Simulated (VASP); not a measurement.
# BaWO4 (C2/c) in VASP: single point with PBEsol

Aim: the single point of BaWO4 with PBEsol.

Everything below comes from runs of VASP 6.6.1. Logs are shortened: lines on timing, memory, paths and dates and some standing lists are left out, and cuts for length are marked.

### Step 1. The cell of the first run

It takes space group C2/c (No. 15, monoclinic). The conventional cell has a = 7.957 Å, b = 12.472 Å, c = 5.592 Å, α = 90.00°, β = 134.60°, γ = 90.00°. Within 2.4 Å of W (site symmetry 2) lie 4 O at 1.78 to 1.79 Å. Within 3.6 Å of Ba (site symmetry 2) lie 8 O at 2.74 to 2.75 Å. Within 2.4 Å of O (site symmetry 1) lie 1 W at 1.79 Å. Within 2.4 Å of O (site symmetry 1) lie 1 W at 1.78 Å.

### Step 2. Single point, PBEsol

The input, INCAR:

```
SYSTEM = BaWO4
ALGO = Normal
EDIFF = 1E-6
ENCUT = 520
GGA = PS
ISIF = 2
ISMEAR = -1
LASPH = .TRUE.
LCHARG = .FALSE.
LREAL = .FALSE.
LWAVE = .FALSE.
NBANDS = 60
NELM = 80
PREC = Accurate
SIGMA = 0.05
```

The input, KPOINTS:

```
k-points
0
G
  5 5 7
  0 0 0
```

The input, POSCAR:

```
BaWO4
1.0
    3.9785880883     -6.2360275355      0.0000000000
    3.9785880883      6.2360275355      0.0000000000
   -3.9262347200      0.0000000000      3.9814010120
W Ba O
2 2 8
Direct
    0.6210430000      0.3789570000      0.7500000000
    0.3789570000      0.6210430000      0.2500000000
    0.1262980000      0.8737020000      0.7500000000
    0.8737020000      0.1262980000      0.2500000000
    0.3172230000      0.2310460000      0.3836740000
    0.7689540000      0.6827770000      0.1163260000
    0.6827770000      0.7689540000      0.6163260000
    0.2310460000      0.3172230000      0.8836740000
    0.1645340000      0.5675840000      0.3419470000
    0.4324160000      0.8354660000      0.1580530000
    0.8354660000      0.4324160000      0.6580530000
    0.5675840000      0.1645340000      0.8419470000
```

Potentials or basis: VASP PAW PBE potentials, release 64 (W_sv, Ba_sv, O).

Run with:

```
$ cat potpaw_PBE.64/W_sv/POTCAR potpaw_PBE.64/Ba_sv/POTCAR potpaw_PBE.64/O/POTCAR > POTCAR
$ mpirun -np 1 vasp_std > vasp.out
```

OUTCAR:

```text
SYSTEM = BaWO4
   EDIFF = 1E-6
   ENCUT = 520
   GGA = PS
   ISIF = 2
   ISMEAR = -1
   LASPH = .TRUE.
   LREAL = .FALSE.
   NELM = 80
   PREC = Accurate

 ion  position               nearest neighbor table
   1  0.621  0.379  0.750-  11 1.78  12 1.78   5 1.79   6 1.79   3 3.98   3 3.98   3 3.98   3 3.98

   2  0.379  0.621  0.250-   9 1.78  10 1.78   7 1.79   8 1.79   4 3.98   4 3.98   4 3.98   4 3.98

   3  0.126  0.874  0.750-   7 2.74   8 2.74  11 2.74  12 2.74   5 2.75   6 2.75  10 2.75   9 2.75
                             1 3.98   1 3.98   1 3.98   1 3.98   4 4.19   4 4.19   4 4.21   4 4.21
   4  0.874  0.126  0.250-   5 2.74   6 2.74   9 2.74  10 2.74   8 2.75   7 2.75  12 2.75  11 2.75
                             2 3.98   2 3.98   2 3.98   2 3.98   3 4.19   3 4.19   3 4.21   3 4.21
   5  0.317  0.231  0.384-   1 1.79   4 2.74   3 2.75
   6  0.769  0.683  0.116-   1 1.79   4 2.74   3 2.75
   7  0.683  0.769  0.616-   2 1.79   3 2.74   4 2.75
   8  0.231  0.317  0.884-   2 1.79   3 2.74   4 2.75
   9  0.165  0.568  0.342-   2 1.78   4 2.74   3 2.75
  10  0.432  0.835  0.158-   2 1.78   4 2.74   3 2.75
  11  0.835  0.432  0.658-   1 1.78   3 2.74   4 2.75
  12  0.568  0.165  0.842-   1 1.78   3 2.74   4 2.75

  LATTYP: Found a base centered monoclinic cell.
 ALAT       =     7.9571761766
 B/A-ratio  =     1.5673971261
 C/A-ratio  =     0.7027215172
 COS(beta)  =    -0.7021566830

  Lattice vectors:

 A1 = (   3.9785880883,  -6.2360275355,   0.0000000000)
 A2 = (   3.9785880883,   6.2360275355,   0.0000000000)
 A3 = (  -3.9262347200,   0.0000000000,   3.9814010120)

Analysis of symmetry for initial positions (statically):
=====================================================================
 Subroutine PRICEL returns:
 Original cell was already a primitive cell.

 Routine SETGRP: Setting up the symmetry group for a
 base centered monoclinic supercell.

 Subroutine GETGRP returns: Found  4 space group operations
 (whereof  2 operations were pure point group operations)
 out of a pool of  4 trial point group operations.

The static configuration has the point symmetry S_2 .
 The point group associated with its full space group is C_2h.

Analysis of symmetry for dynamics (positions and initial velocities):
=====================================================================
 Subroutine PRICEL returns:
 Original cell was already a primitive cell.

 Routine SETGRP: Setting up the symmetry group for a
 base centered monoclinic supercell.

 Subroutine GETGRP returns: Found  4 space group operations
 (whereof  2 operations were pure point group operations)
 out of a pool of  4 trial point group operations.

The dynamic configuration has the point symmetry S_2 .
 The point group associated with its full space group is C_2h.

 Subroutine INISYM returns: Found  4 space group operations
 (whereof  2 operations are pure point group operations),
 and found     1 'primitive' translations

----------------------------------------------------------------------------------------

                                     Primitive cell

  volume of cell :     197.5618

  direct lattice vectors                    reciprocal lattice vectors
     3.978588088 -6.236027535  0.000000000     0.125672723 -0.080179248  0.123931402
     3.978588088  6.236027535  0.000000000     0.125672723  0.080179248  0.123931402
    -3.926234720  0.000000000  3.981401012     0.000000000  0.000000000  0.251167867

  length of vectors
     7.397107719  7.397107719  5.591678916     0.193859066  0.193859066  0.251167867

  position of ions in fractional coordinates (direct lattice)
     0.621043000  0.378957000  0.750000000
     0.378957000  0.621043000  0.250000000
     0.126298000  0.873702000  0.750000000
     0.873702000  0.126298000  0.250000000
     0.317223000  0.231046000  0.383674000
     0.768954000  0.682777000  0.116326000
     0.682777000  0.768954000  0.616326000
     0.231046000  0.317223000  0.883674000
     0.164534000  0.567584000  0.341947000
     0.432416000  0.835466000  0.158053000
     0.835466000  0.432416000  0.658053000
     0.567584000  0.164534000  0.841947000

  ion indices of the primitive-cell ions
   primitive index   ion index
                 1           1
                 2           2
                 3           3
                 4           4
                 5           5
                 6           6
                 7           7
                 8           8
                 9           9
                10          10
                11          11
                12          12

----------------------------------------------------------------------------------------

 KPOINTS: k-points

Automatic generation of k-mesh.
 Grid dimensions read from file:
 generate k-points for:    5    5    7

 Generating k-lattice:

  Cartesian coordinates                     Fractional coordinates (reciprocal lattice)
     0.025134545 -0.016035850  0.024786280     0.200000000  0.000000000  0.000000000
     0.025134545  0.016035850  0.024786280     0.000000000  0.200000000  0.000000000
     0.000000000  0.000000000  0.035881124     0.000000000  0.000000000  0.142857143

  Length of vectors
     0.038771813  0.038771813  0.035881124

  Shift w.r.t. Gamma in fractional coordinates (k-lattice)
     0.000000000  0.000000000  0.000000000

 Subroutine IBZKPT returns following result:
 ===========================================

 Found     54 irreducible k-points:

 Following reciprocal coordinates:
            Coordinates               Weight
  0.000000  0.000000  0.000000      1.000000
  0.200000  0.000000  0.000000      4.000000
  0.400000  0.000000  0.000000      4.000000
  0.200000  0.200000  0.000000      2.000000
  0.400000  0.200000  0.000000      4.000000
 -0.400000  0.200000 -0.000000      4.000000
[... 16 lines left out ...]
 -0.200000 -0.400000  0.142857      4.000000
 -0.200000 -0.200000  0.142857      2.000000
 [... further k-points ...]
   k-points           NKPTS =     54   k-points in BZ     NKDIM =     54   number of bands    NBANDS=     60
   number of dos      NEDOS =    301   number of ions     NIONS =     12
   total plane-waves  NPLWV = 131712
   dimension x,y,z NGX =    56 NGY =   56 NGZ =   42
   dimension x,y,z NGXF=   112 NGYF=  112 NGZF=   84
   ions per type =               2   2   8
   NGX,Y,Z   is equivalent  to a cutoff of  12.59, 12.59, 12.49 a.u.
   NGXF,Y,Z  is equivalent  to a cutoff of  25.17, 25.17, 24.97 a.u.
 SYSTEM =  BaWO4
   PREC   = accura    normal or accurate (medium, high low for compatibility)
   ISTART =      0    job   : 0-new  1-cont  2-samecut
   ICHARG =      2    charge: 1-file 2-atom 10-const
   ISPIN  =      1    spin polarized calculation?
   LNONCOLLINEAR =      F non collinear calculations
   LSORBIT =      F    spin-orbit coupling
   LASPH  =      T    aspherical Exc in radial PAW
   ENCUT  =  520.0 eV  38.22 Ry    6.18 a.u.  13.75 13.75 10.40*2*pi/ulx,y,z
   NELM   =     80;   NELMIN=  2; NELMDL= -5     # of ELM steps
   EDIFF  = 0.1E-05   stopping-criterion for ELM
   LREAL  =      F    real-space projection
   EDIFFG = 0.1E-04   stopping-criterion for IOM
   NSW    =      0    number of steps for IOM
   IBRION =     -1    ionic relax: 0-MD 1-quasi-New 2-CG
   NFREE  =      0    steps in history (QN), initial steepest desc. (CG)
   ISIF   =      2    stress and relaxation
   ISYM   =      2    0-nonsym 1-usesym 2-fastsym
   POTIM  = 0.5000    time-step for ionic-motion
   TEBEG  =    0.0;   TEEND  =   0.0 temperature during run
   PSTRESS=    0.0 pullay stress
   NELECT =      96.0000    total number of electrons
   NUPDOWN=      -1.0000    fix difference up-down
   EMIN   =  10.00;   EMAX   =-10.00  energy-range for DOS
   EFERMI =   0.00;   METHOD = LEGACY
   ISMEAR =    -1;   SIGMA  =   0.05  broadening in eV -4-tet -1-fermi 0-gaus
   EFERMI_NEDOS =   21; number of points for ismear=-14 and -15
   IALGO  =     38    algorithm
   IMIX   =      4    mixing-type and parameters
     AMIX     =   0.40;   BMIX     =  1.00
     AMIX_MAG =   1.60;   BMIX_MAG =  1.00
  volume/ion in A,a.u.               =      16.46       111.10
  Fermi-wavevector in a.u.,A,eV,Ry     =   1.287056  2.432184 22.538246  1.656514
  Thomas-Fermi vector in A             =   2.419094
   LORBIT       =      0    0 simple, 1 ext, 2 COOP (PROOUT), +10 PAW based schemes
   GGA     = PS    functional components
   LHFCALC =     F    Hartree Fock is set to
   AEXX    =    0.0000 exact exchange contribution
   IVDW    =     0    specifies the selected vdW correction
   LEPSILON=     F    determine dielectric tensor
   LRPA    =     F    only Hartree local field effects (RPA)
 non-spin polarized calculation
  energy-cutoff  :      520.00
  volume of cell :      197.56
 maximum number of plane-waves:      5340
   NGX = 27   NGY = 27   NGZ = 21

 number of electron      96.0000003 magnetization

 Free energy of the ion-electron system (eV)
  ---------------------------------------------------
  ext. energy  EPLUGINS =         0.00000000
  ---------------------------------------------------
  free energy    TOTEN  =      -105.08781326 eV

  energy without entropy =     -105.08781326  energy(sigma->0) =     -105.08781326

 E-fermi :   1.8559     XC(G=0):  -9.9364

 val. band max:        0.7634649944   @ k =   0.0000   0.0000   0.0000
 cond. band min:       5.3568664810   @ k =  -0.4000   0.4000   0.0000
 fundamental gap:      4.5934014865
 Fermi energy:         1.8559026470

 k-point     1 :       0.0000    0.0000    0.0000
  band No.  band energies     occupation
      1     -72.3924      2.00000
      2     -72.3922      2.00000
      3     -36.8610      2.00000
      4     -36.8581      2.00000
      5     -36.8453      2.00000
      6     -36.8435      2.00000
[... 1501 lines left out ...]
     59       8.0998      0.00000
     60       8.4625      0.00000

 [... further k-points ...]

------------------------ aborting loop because EDIFF is reached ----------------------------------------

  FORCE on cell =-STRESS in cart. coord.  units (eV):
  Direction    XX          YY          ZZ          XY          YZ          ZX
  --------------------------------------------------------------------------------------
  -------------------------------------------------------------------------------------
  Total        2.8565169      3.0076479      2.5599334      0.0000000      0.0000000     -0.0978420
  in kB       23.1656480     24.3912839     20.7604295      0.0000000      0.0000000     -0.7934745
  external PRESSURE =      22.7724538 kB  Pullay stress =       0.0000000 kB

 VOLUME and BASIS-vectors are now :
 -----------------------------------------------------------------------------
  energy-cutoff  :      520.00
  volume of cell :      197.56
      direct lattice vectors                 reciprocal lattice vectors
     3.978588088 -6.236027535  0.000000000     0.125672723 -0.080179248  0.123931402
     3.978588088  6.236027535  0.000000000     0.125672723  0.080179248  0.123931402
    -3.926234720  0.000000000  3.981401012     0.000000000  0.000000000  0.251167867

 POSITION                                       TOTAL-FORCE (eV/Angst)
 -----------------------------------------------------------------------------------
      1.03391     -1.50965      2.98605        -0.000000      0.081738     -0.000000
      2.99703      1.50965      0.99535        -0.000000     -0.081738      0.000000
      1.03391      4.66083      2.98605        -0.000000      0.019156      0.000000
      2.99703     -4.66083      0.99535        -0.000000     -0.019156      0.000000
      0.67494     -0.53740      1.52756        -0.178298      0.299880     -0.322886
      5.31912     -0.53740      0.46314         0.178298      0.299880      0.322886
      3.35600      0.53740      2.45384         0.178298     -0.299880      0.322886
     -1.28818      0.53740      3.51826        -0.178298     -0.299880     -0.322886
      1.57023      2.51343      1.36143        -0.399274      0.389639      0.153501
      4.42383      2.51343      0.62927         0.399274      0.389639     -0.153501
      2.46071     -2.51343      2.61997         0.399274     -0.389639     -0.153501
     -0.39289     -2.51343      3.35213        -0.399274     -0.389639      0.153501
 -----------------------------------------------------------------------------------
    total drift:                                0.000000     -0.000000      0.000000

  FREE ENERGIE OF THE ION-ELECTRON SYSTEM (eV)
  ---------------------------------------------------
  free  energy   TOTEN  =      -105.0878132561 eV

  energy  without entropy=     -105.0878132560  energy(sigma->0) =     -105.08781326
```

Run time: 24 min. Hardware: 1 thread of Oxide Virtual Turin-like, shared host; peak memory 0.66 GiB.

What came out:

```
Free energy            : -105.0878 eV
Pressure               : 2.3 GPa
Largest force          : 0.579 eV/Å
Band gap on the k mesh : 4.59 eV (least direct gap 4.66 eV)
```

Forces on the atoms (eV/Å):
```
W    0.000  0.082  0.000
W    0.000 -0.082  0.000
Ba   0.000  0.019  0.000
Ba   0.000 -0.019  0.000
O   -0.178  0.300 -0.323
O    0.178  0.300  0.323
O    0.178 -0.300  0.323
O   -0.178 -0.300 -0.323
O   -0.399  0.390  0.154
O    0.399  0.390 -0.154
O    0.399 -0.390 -0.154
O   -0.399 -0.390  0.154
```

Stress tensor (GPa, compression positive):
```
 2.32  0.00 -0.08
 0.00  2.44  0.00
-0.08  0.00  2.08
```

Caveat: the PAW data sets were made with another functional, which shifts forces and pressure a little; spin-orbit coupling is left out, which moves the levels of the heavy elements.
